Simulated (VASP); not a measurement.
# Hf7SnO15 (a cell with a defect) in VASP: further runs, part 2 of 2

VASP 6.6.1. The steps go on from the part before.

## 4. Single point, PBE

INCAR reads:

```
SYSTEM = Hf7SnO15
ALGO = Normal
EDIFF = 1E-6
ENCUT = 520
GGA = PE
GGA_COMPAT = .False.
ISIF = 2
ISMEAR = -1
LASPH = .True.
LCHARG = .False.
LREAL = .False.
LWAVE = .False.
NBANDS = 104
NELM = 120
PREC = Accurate
SIGMA = 0.01
```

KPOINTS reads:

```
k-points
0
Gamma
  1 1 1
  0 0 0
```

POSCAR reads:

```
Hf7SnO15
1.0
   -3.6047748000      3.6047748000      5.2647067900
    3.6047748000     -3.6047748000      5.2647067900
    3.6047748000      3.6047748000     -5.2647067900
Hf Sn O
7 1 15
Direct
    0.0040222666     -0.0125870927      0.5136961676
   -0.0004330018      0.5259485630     -0.0107496313
    0.5365175442     -0.0051985430     -0.0189427922
   -0.0074477352     -0.0370470877     -0.0212473745
    0.0556498194      0.5311372202      0.5495283644
    0.5619858933      0.0059689127      0.5165895523
    0.4968395776      0.4598651458     -0.0417822217
    0.5040594009      0.4711953507      0.4700799895
    0.1468910604      0.3667602739      0.7648311345
   -0.1139248910      0.8287470341      0.1249900549
    0.6318628537      0.8584560656      0.7216968172
    0.3565273130      0.0850256092      0.6624850740
    0.5551194015      0.3275566422      0.1621994528
    0.9596018578      0.2204506909      0.2417148222
    0.8689850779      0.5984260128      0.7001356922
    0.0695250417      0.6254636540      0.3361265453
    0.1779601969      0.9169804264      0.8158441687
    0.6458606690      0.3712934477      0.7636657358
    0.6773272028      1.0868439082      0.3495523493
    0.2608042116     -0.1918279473      0.1627505274
    0.3997611726      0.6461126229      0.7994914134
    0.9321285295      0.1631229317      0.8298224344
    0.7076932460      0.7437715053      0.3510934997
```

Potentials or basis: VASP PAW PBE potentials, release 64 (Hf_pv, Sn_d, O).

Run with:

```
$ cat potpaw_PBE.64/Hf_pv/POTCAR potpaw_PBE.64/Sn_d/POTCAR potpaw_PBE.64/O/POTCAR > POTCAR
$ mpirun -np 1 vasp_gam > vasp.out
```

OUTCAR:

```text
SYSTEM = Hf7SnO15
   EDIFF = 1E-6
   ENCUT = 520
   GGA = PE
   ISIF = 2
   ISMEAR = -1
   LASPH = .True.
   LREAL = .False.
   NELM = 120
   PREC = Accurate

 ion  position               nearest neighbor table
   1  0.004  0.987  0.514-  10 2.08  23 2.17  12 2.19  17 2.24   9 2.26  22 2.33  19 2.35  16 2.44
                             6 3.25   5 3.48   4 3.55   7 3.56   2 3.56   3 3.60   3 3.66   2 3.69
   2  1.000  0.526  0.989-  16 2.01  18 2.14  20 2.14  15 2.17  22 2.23   9 2.24  10 2.25   4 3.24
                             5 3.47   8 3.48   6 3.54   1 3.56   7 3.60   1 3.69   8 3.76   7 3.77
   3  0.537  0.995  0.981-  19 2.03  13 2.05  11 2.11  21 2.14  17 2.19  12 2.45  14 2.64  10 2.74
                             4 3.35   5 3.48   7 3.49   6 3.55   1 3.60   8 3.61   8 3.62   1 3.66
   4  0.993  0.963  0.979-  14 2.01  17 2.15  11 2.15  22 2.16  10 2.17  15 2.18  20 2.38   2 3.24
                             3 3.35   5 3.35   6 3.40   1 3.55   8 3.59   8 3.74   1 3.79   6 3.86
   5  0.056  0.531  0.550-  14 1.98  21 2.05  16 2.05  15 2.07   9 2.28  17 2.30   7 3.35   4 3.35
                             2 3.47   1 3.48   3 3.48   8 3.60   8 3.78   3 3.87   1 3.87
   6  0.562  0.006  0.517-  20 2.03  19 2.10  11 2.13  12 2.17  18 2.19  22 2.24  23 2.26   1 3.25
                             4 3.40   7 3.49   2 3.54   3 3.55   8 3.59   7 3.77   8 3.77   3 3.79
   7  0.497  0.460  0.958-  13 2.04  18 2.06   9 2.10  23 2.11  21 2.11  12 2.24   5 3.35   6 3.49
                             3 3.49   1 3.56   2 3.60   8 3.65   8 3.68   6 3.77   2 3.77   1 3.79
   8  0.504  0.471  0.470-  13 2.18  15 2.18  11 2.31  18 2.35  21 2.59   2 3.48   6 3.59   4 3.59
                             5 3.60   3 3.61   3 3.62   7 3.65   7 3.68   4 3.74   2 3.76   6 3.77
   9  0.147  0.367  0.765-   7 2.10   2 2.24   1 2.26   5 2.28
  10  0.886  0.829  0.125-   1 2.08   4 2.17   2 2.25   3 2.74
  11  0.632  0.858  0.722-   3 2.11   6 2.13   4 2.15   8 2.31
  12  0.357  0.085  0.662-   6 2.17   1 2.19   7 2.24   3 2.45
  13  0.555  0.328  0.162-   7 2.04   3 2.05   8 2.18
  14  0.960  0.220  0.242-   5 1.98   4 2.01   3 2.64
  15  0.869  0.598  0.700-   5 2.07   2 2.17   4 2.18   8 2.18
  16  0.070  0.625  0.336-   2 2.01   5 2.05   1 2.44
  17  0.178  0.917  0.816-   4 2.15   3 2.19   1 2.24   5 2.30
  18  0.646  0.371  0.764-   7 2.06   2 2.14   6 2.19   8 2.35
  19  0.677  0.087  0.350-   3 2.03   6 2.10   1 2.35
  20  0.261  0.808  0.163-   6 2.03   2 2.14   4 2.38
  21  0.400  0.646  0.799-   5 2.05   7 2.11   3 2.14   8 2.59
  22  0.932  0.163  0.830-   4 2.16   2 2.23   6 2.24   1 2.33
  23  0.708  0.744  0.351-   7 2.11   1 2.17   6 2.26
[... 191 lines left out ...]
   NGX = 27   NGY = 27   NGZ = 27

 number of electron     174.0000005 magnetization

 Free energy of the ion-electron system (eV)
  ---------------------------------------------------
  ext. energy  EPLUGINS =         0.00000000
  ---------------------------------------------------
  free energy    TOTEN  =      -221.54772728 eV

  energy without entropy =     -221.54772728  energy(sigma->0) =     -221.54772728

 E-fermi :   4.0182     XC(G=0): -11.4441

 val. band max:        3.7758710942   @ k =   0.0000   0.0000   0.0000
 cond. band min:       7.3327425821   @ k =   0.0000   0.0000   0.0000
 fundamental gap:      3.5568714880
 Fermi energy:         4.0181536939

 k-point     1 :       0.0000    0.0000    0.0000
  band No.  band energies     occupation
      1     -26.1438      2.00000
      2     -26.1082      2.00000
      3     -26.0883      2.00000
      4     -26.0522      2.00000
      5     -26.0409      2.00000
      6     -26.0075      2.00000
[... 91 lines left out ...]
     98       9.2557      0.00000
     99       9.5374      0.00000
 [bands above 99 left out]

------------------------ aborting loop because EDIFF is reached ----------------------------------------

  FORCE on cell =-STRESS in cart. coord.  units (eV):
  Direction    XX          YY          ZZ          XY          YZ          ZX
  --------------------------------------------------------------------------------------
  -------------------------------------------------------------------------------------
  Total       -2.9170080     -0.9856480     -3.3161186     -5.0018573     -3.6715848     -1.9507491
  in kB      -17.0788154     -5.7708793    -19.4155716    -29.2854175    -21.4967939    -11.4214577
  external PRESSURE =     -14.0884221 kB  Pullay stress =       0.0000000 kB

 VOLUME and BASIS-vectors are now :
 -----------------------------------------------------------------------------
  energy-cutoff  :      520.00
  volume of cell :      273.65
      direct lattice vectors                 reciprocal lattice vectors
    -3.604774800  3.604774800  5.264706790     0.000000000  0.138704920  0.094972051
     3.604774800 -3.604774800  5.264706790     0.138704920  0.000000000  0.094972051
     3.604774800  3.604774800 -5.264706790     0.138704920  0.138704920  0.000000000

 POSITION                                       TOTAL-FORCE (eV/Angst)
 -----------------------------------------------------------------------------------
      5.39666     -1.69314      2.51516        -0.019116     -0.023909     -0.008252
      1.85874      5.27331      2.82328         0.072501     -0.107411      0.034401
      5.18850      1.88448      2.89697         0.007820     -0.002096     -0.020413
      3.42148      3.63488      5.14232         0.022853     -0.098304     -0.137406
      3.69495      0.26690      0.19616        -0.025620      0.054617      0.038041
     -0.14213      3.86651      0.27042         0.001975      0.023444      0.020116
[... 15 lines left out ...]
      0.21923      5.76342      1.39741        -0.028771     -0.030573     -0.039806
      1.39567      1.13556      5.79313         0.022063     -0.060923      0.053522
 -----------------------------------------------------------------------------------
    total drift:                                0.000317      0.000407     -0.000329

  FREE ENERGIE OF THE ION-ELECTRON SYSTEM (eV)
  ---------------------------------------------------
  free  energy   TOTEN  =      -221.5477272848 eV

  energy  without entropy=     -221.5477272847  energy(sigma->0) =     -221.54772728
```

OSZICAR:

```text
N       E                     dE             d eps       ncg     rms          rms(c)
DAV:   1     0.244859055226E+04    0.24486E+04   -0.10387E+05   208   0.201E+03
DAV:   2     0.128896214763E+03   -0.23197E+04   -0.22055E+04   240   0.590E+02
DAV:   3    -0.240944584799E+03   -0.36984E+03   -0.35800E+03   216   0.198E+02
DAV:   4    -0.261986843406E+03   -0.21042E+02   -0.20789E+02   240   0.556E+01
DAV:   5    -0.262892775171E+03   -0.90593E+00   -0.90383E+00   288   0.102E+01    0.134E+02
DAV:   6    -0.221761526511E+03    0.41131E+02   -0.22340E+02   256   0.491E+01    0.111E+02
DAV:   7    -0.221621263051E+03    0.14026E+00   -0.18329E+01   264   0.154E+01    0.680E+01
DAV:   8    -0.221648696216E+03   -0.27433E-01   -0.16114E+00   264   0.532E+00    0.163E+01
DAV:   9    -0.221552822085E+03    0.95874E-01   -0.50817E-01   240   0.257E+00    0.474E+00
DAV:  10    -0.221548540643E+03    0.42814E-02   -0.56391E-02   264   0.914E-01    0.164E+00
DAV:  11    -0.221547507053E+03    0.10336E-02   -0.94996E-03   280   0.454E-01    0.953E-01
DAV:  12    -0.221547787231E+03   -0.28018E-03   -0.43864E-03   288   0.249E-01    0.200E-01
DAV:  13    -0.221547713084E+03    0.74147E-04   -0.70278E-04   288   0.110E-01    0.118E-01
DAV:  14    -0.221547719865E+03   -0.67805E-05   -0.12957E-04   256   0.406E-02    0.559E-02
DAV:  15    -0.221547727236E+03   -0.73707E-05   -0.15252E-05   232   0.158E-02    0.230E-02
DAV:  16    -0.221547727285E+03   -0.49200E-07   -0.20297E-06   168   0.692E-03
   1 F= -.22154773E+03 E0= -.22154773E+03  d E =-.188526E-10
```

stdout:

```text
POSCAR found type information on POSCAR HfSnO
 POSCAR found :  3 types and      23 ions
 scaLAPACK will be used
 -----------------------------------------------------------------------------
|                                                                             |
|                                                                             |
|     You have a (more or less) 'large supercell' and for larger cells it     |
|     might be more efficient to use real-space projection operators.         |
|     Therefore, try LREAL= Auto in the INCAR file.                           |
|     Mind: For very accurate calculation, you might also keep the            |
|     reciprocal projection scheme (i.e. LREAL=.FALSE.).                      |
|                                                                             |
 -----------------------------------------------------------------------------

 LDA part: xc-table for (Slater+PW92), standard interpolation
 POSCAR, INCAR and KPOINTS ok, starting setup
 FFT: planning ... GRIDC
 FFT: planning ... GRID_SOFT
 FFT: planning ... GRID
 WAVECAR not read
 entering main loop
```

Wall time 1.7 min (1 thread of Intel Xeon 8259CL, shared host); peak memory 0.41 GiB.

What came out:

```yaml
Free_energy: -221.5477 eV
Pressure: -1.4 GPa
Largest_force: 0.211 eV/Å
```

Forces in eV/Å, atoms in the order of the input:
```
Hf  -0.019 -0.024 -0.008
Hf   0.073 -0.107  0.034
Hf   0.008 -0.002 -0.020
Hf   0.023 -0.098 -0.137
Hf  -0.026  0.055  0.038
Hf   0.002  0.023  0.020
Hf  -0.040 -0.059 -0.032
Sn   0.001 -0.030 -0.024
O    0.025  0.037  0.018
O   -0.006  0.071  0.031
O    0.141  0.017  0.102
O    0.009 -0.007  0.023
O   -0.185 -0.029  0.096
O   -0.040  0.077  0.067
O    0.029  0.145  0.109
O   -0.021 -0.043 -0.058
O   -0.014 -0.028 -0.033
O   -0.001  0.093 -0.068
O   -0.060 -0.002 -0.065
O    0.059  0.024 -0.032
O    0.048 -0.021 -0.073
O   -0.029 -0.031 -0.040
O    0.022 -0.061  0.054
```

Levels at points of the mesh, in eV from the Fermi level:
```csv
k point,band 85,band 86,band 87,band 88,band 89,band 90
"(0.00, 0.00, 0.00)",-0.47,-0.26,-0.24,3.31,3.58,4.23
```

Caveat: the k points lie up to 1.06 Å⁻¹ apart, too coarse for converged energies, forces and pressures; spin-orbit coupling is left out, which moves the levels of the heavy elements.

## 5. Overview

| cell | pressure (GPa) | largest force (eV/Å) |
| --- | --- | --- |
| as given, atomic positions A | -1.3 | 0.18 |
| as given, atomic positions B | -1.4 | 0.21 |
| as given, atomic positions C | -1.4 | 0.21 |

Alike in all rows: task single point; level PBE; potentials or basis VASP PAW PBE potentials, release 64 (Hf_pv, Sn_d, O); no spin polarisation; k mesh 1 × 1 × 1; cutoff (eV) 520; smearing fermi-dirac 0.01 eV.

Caveats: all runs use coarse meshes; spin-orbit coupling is left out, which moves the levels of the heavy elements.

Total energies depend on the potentials used, so only differences within one code and one set of settings carry meaning.
